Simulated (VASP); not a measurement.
# O (R-3m) in VASP: a series of runs, part 2 of 2

VASP 6.6.1.

## Step 4: Electric field gradients, PBE

Contents of INCAR:

```
SYSTEM = O
PREC = Accurate
ENCUT = 520
EDIFF = 1E-8
ISMEAR = -4
SIGMA = 0.1
LREAL = .False.
LASPH = .True.
NELM = 100
ALGO = Normal
ISIF = 2
LWAVE = .False.
LCHARG = .False.
GGA = PE
LEFG = .True.
NBANDS = 13
```

Contents of KPOINTS:

```
Automatic mesh
0
Gamma
  10 10 10
  0 0 0
```

Contents of POSCAR:

```
O
1.0
    1.4233500000      0.8217715057      3.4083000000
   -1.4233500000      0.8217715057      3.4083000000
    0.0000000000     -1.6435430113      3.4083000000
O
2
Direct
    0.0473140000      0.0473140000      0.0473140000
    0.9526860000      0.9526860000      0.9526860000
```

Potentials or basis: VASP PAW PBE potentials, release 64 (O).

Command:

```
> cat potpaw_PBE.64/O/POTCAR > POTCAR
> mpirun -np 1 vasp_std > vasp.out
```

OUTCAR:

```text
SYSTEM = O
   PREC = Accurate
   ENCUT = 520
   EDIFF = 1E-8
   ISMEAR = -4
   LREAL = .False.
   LASPH = .True.
   NELM = 100
   ISIF = 2
   GGA = PE

 ion  position               nearest neighbor table
   1  0.047  0.047  0.047-   2 0.97
   2  0.953  0.953  0.953-   1 0.97

 -----------------------------------------------------------------------------
|                                                                             |
|           W    W    AA    RRRRR   N    N  II  N    N   GGGG   !!!           |
|           W    W   A  A   R    R  NN   N  II  NN   N  G    G  !!!           |
|           W    W  A    A  R    R  N N  N  II  N N  N  G       !!!           |
|           W WW W  AAAAAA  RRRRR   N  N N  II  N  N N  G  GGG   !            |
|           WW  WW  A    A  R   R   N   NN  II  N   NN  G    G                |
|           W    W  A    A  R    R  N    N  II  N    N   GGGG   !!!           |
|                                                                             |
|     The distance between some ions is very small. Please check the          |
|     nearest-neighbor list in the OUTCAR file.                               |
|     I HOPE YOU KNOW WHAT YOU ARE DOING!                                     |
|                                                                             |
 -----------------------------------------------------------------------------

  LATTYP: Found a trigonal (rhomboedric) cell.
 ALAT       =     3.7838792951
 COS(alpha) =     0.7170049371

  Lattice vectors:

 A1 = (   1.4233500000,   0.8217715057,   3.4083000000)
 A2 = (  -1.4233500000,   0.8217715057,   3.4083000000)
 A3 = (   0.0000000000,  -1.6435430113,   3.4083000000)

Analysis of symmetry for initial positions (statically):
=====================================================================
 Subroutine PRICEL returns:
[... 564 lines left out ...]
 [... further k-points ...]

------------------------ aborting loop because EDIFF is reached ----------------------------------------

  FORCE on cell =-STRESS in cart. coord.  units (eV):
  Direction    XX          YY          ZZ          XY          YZ          ZX
  --------------------------------------------------------------------------------------
  -------------------------------------------------------------------------------------
  Total       -1.1170679     -1.1170679     52.5885489      0.0000000      0.0000000      0.0000000
  in kB      -74.8235499    -74.8235499   3522.4912294      0.0000000      0.0000000      0.0000000
  external PRESSURE =    1124.2813766 kB  Pullay stress =       0.0000000 kB

 VOLUME and BASIS-vectors are now :
 -----------------------------------------------------------------------------
  energy-cutoff  :      520.00
  volume of cell :       23.92
      direct lattice vectors                 reciprocal lattice vectors
     1.423350000  0.821771506  3.408300000     0.351283943  0.202813879  0.097800467
    -1.423350000  0.821771506  3.408300000    -0.351283943  0.202813879  0.097800467
     0.000000000 -1.643543011  3.408300000     0.000000000 -0.405627758  0.097800467

 POSITION                                       TOTAL-FORCE (eV/Angst)
 -----------------------------------------------------------------------------------
      0.00000      0.00000      0.48378         0.000000      0.000000     53.824051
      0.00000      0.00000      9.74112         0.000000     -0.000000    -53.824051
 -----------------------------------------------------------------------------------
    total drift:                               -0.000000      0.000000      0.000000

  FREE ENERGIE OF THE ION-ELECTRON SYSTEM (eV)
  ---------------------------------------------------
  free  energy   TOTEN  =        -4.2845146536 eV

  energy  without entropy=       -4.2845146536  energy(sigma->0) =       -4.28451465

 Electric field gradients (V/A^2)
---------------------------------------------------------------------
 ion       V_xx      V_yy      V_zz      V_xy      V_xz      V_yz
---------------------------------------------------------------------
   1     -18.562   -18.562    37.124    -0.000     0.000    -0.000
   2     -18.562   -18.562    37.124    -0.000    -0.000    -0.000
---------------------------------------------------------------------

 Electric field gradients after diagonalization (V/A^2)
 (convention: |V_zz| > |V_xx| > |V_yy|)
----------------------------------------------------------------------
 ion       V_xx      V_yy      V_zz     asymmetry (V_yy - V_xx)/ V_zz
----------------------------------------------------------------------
   1     -18.562   -18.562    37.124       0.000
   2     -18.562   -18.562    37.124       0.000
----------------------------------------------------------------------

           NMR quadrupolar parameters

 Cq : quadrupolar parameter    Cq=e*Q*V_zz/h
 eta: asymmetry parameters     (V_yy - V_xx)/ V_zz
 Q  : nuclear electric quadrupole moment in mb (millibarn)
----------------------------------------------------------------------
 ion       Cq(MHz)       eta       Q (mb)
----------------------------------------------------------------------
   1       0.090       0.000       1.000
   2       0.090       0.000       1.000
----------------------------------------------------------------------
```

OSZICAR:

```text
N       E                     dE             d eps       ncg     rms          rms(c)
DAV:   1     0.452886688823E+02    0.45289E+02   -0.63050E+03  3048   0.843E+02
DAV:   2    -0.377121469418E+01   -0.49060E+02   -0.47465E+02  3865   0.194E+02
DAV:   3    -0.508987079732E+01   -0.13187E+01   -0.13097E+01  3641   0.291E+01
DAV:   4    -0.509469514461E+01   -0.48243E-02   -0.48240E-02  3544   0.211E+00
DAV:   5    -0.509472078902E+01   -0.25644E-04   -0.25644E-04  3724   0.143E-01    0.631E+00
DAV:   6    -0.442047869691E+01    0.67424E+00   -0.82988E-01  3796   0.762E+00    0.290E+00
DAV:   7    -0.428677295386E+01    0.13371E+00   -0.31623E-01  3866   0.473E+00    0.845E-01
DAV:   8    -0.428395734503E+01    0.28156E-02   -0.20429E-02  3641   0.115E+00    0.183E-01
DAV:   9    -0.428449475298E+01   -0.53741E-03   -0.81803E-04  3286   0.285E-01    0.425E-02
DAV:  10    -0.428450620382E+01   -0.11451E-04   -0.88173E-05  3426   0.808E-02    0.129E-02
DAV:  11    -0.428451453756E+01   -0.83337E-05   -0.10228E-05  3296   0.281E-02    0.375E-03
DAV:  12    -0.428451468074E+01   -0.14318E-06   -0.82708E-07  3681   0.792E-03    0.755E-04
DAV:  13    -0.428451465102E+01    0.29716E-07   -0.39628E-08  3226   0.169E-03    0.945E-05
DAV:  14    -0.428451465365E+01   -0.26250E-08   -0.94869E-10  3408   0.234E-04
   1 F= -.42845147E+01 E0= -.42845147E+01  d E =0.000000E+00
```

Wall time 67 s (1 thread of AMD EPYC 7R13, shared host); peak memory 0.13 GiB.

Results:

```
Free energy                             : -4.2845 eV
Pressure                                : 112.4 GPa
Largest force                           : 53.824 eV/Å
Band gap on the k mesh                  : zero (bands 6 and 7 overlap by 1.44 eV)
Largest electric field gradient by atom : O +37.1 V/Å²
```

Forces on the atoms (eV/Å):
```
O     0.000   0.000  53.824
O     0.000   0.000 -53.824
```

Stress tensor (GPa, compression positive):
```
 -7.48   0.00   0.00
  0.00  -7.48   0.00
  0.00   0.00 352.25
```

Levels at points of the mesh, in eV from the Fermi level:
```csv
k point,band 4,band 5,band 6,band 7,band 8,band 9
"(0.00, 0.00, 0.00)",-12.18,-11.90,0.68,0.68,6.07,11.10
"(0.50, 0.00, 0.00)",-12.50,-10.52,-0.91,0.17,8.65,10.09
"(0.50, 0.50, 0.00)",-12.58,-10.08,-1.53,0.62,9.37,10.30
"(0.50, 0.50, 0.50)",-12.22,-10.43,0.86,0.86,6.35,7.35
```

Electric field gradients, principal values (V/Å²):
```tsv
atom	least	middle	greatest (by size)
1 O	-18.562	-18.562	37.124
2 O	-18.562	-18.562	37.124
```

Caveat: the standard files for N, O and F lose accuracy on very short bonds; spin is off for a triplet molecule; the stress differs along the axes, from -7 to 352 GPa; this functional lacks dispersion, which holds the molecules together, so the pressure and a relaxed volume are unreliable; without QUAD_EFG the Cq values of the log hold for a quadrupole moment of 1 mb, not for the nuclei; forces of over 1 eV/Å act on the atoms, so gaps and moduli don't describe the material at rest; tetrahedron occupations give inexact forces and stress in metals.

## Step 5: The runs side by side

| cell | smearing | gap on the mesh (eV) | pressure (GPa) | largest force (eV/Å) |
| --- | --- | --- | --- | --- |
| as given, atomic positions A | fermi-dirac 0.03 eV | none | 112.1 | 53.81 |
| as given, atomic positions B | fermi-dirac 0.03 eV | none | 179.7 | 92.04 |
| as given, atomic positions A | tetrahedron | none | 112.4 | 53.82 |

Alike in all rows: task electric field gradients; level PBE; potentials or basis VASP PAW PBE potentials, release 64 (O); no spin polarisation; k mesh 10 × 10 × 10; cutoff (eV) 520.

Caveats: the standard files for N, O and F lose accuracy on very short bonds; spin is off for a triplet molecule; this functional lacks dispersion, which holds the molecules together, so the pressure and a relaxed volume are unreliable; forces of over 1 eV/Å act on the atoms, so gaps and moduli don't describe the material at rest; the stress differs along the axes, from -8 to 352 GPa (at least some runs); atoms lie so close that the PAW spheres overlap strongly, which falsifies energies and pressures (at least some runs); the stress differs along the axes, from -8 to 555 GPa (at least some runs).

Absolute energies hang on the potentials; compare differences alone.
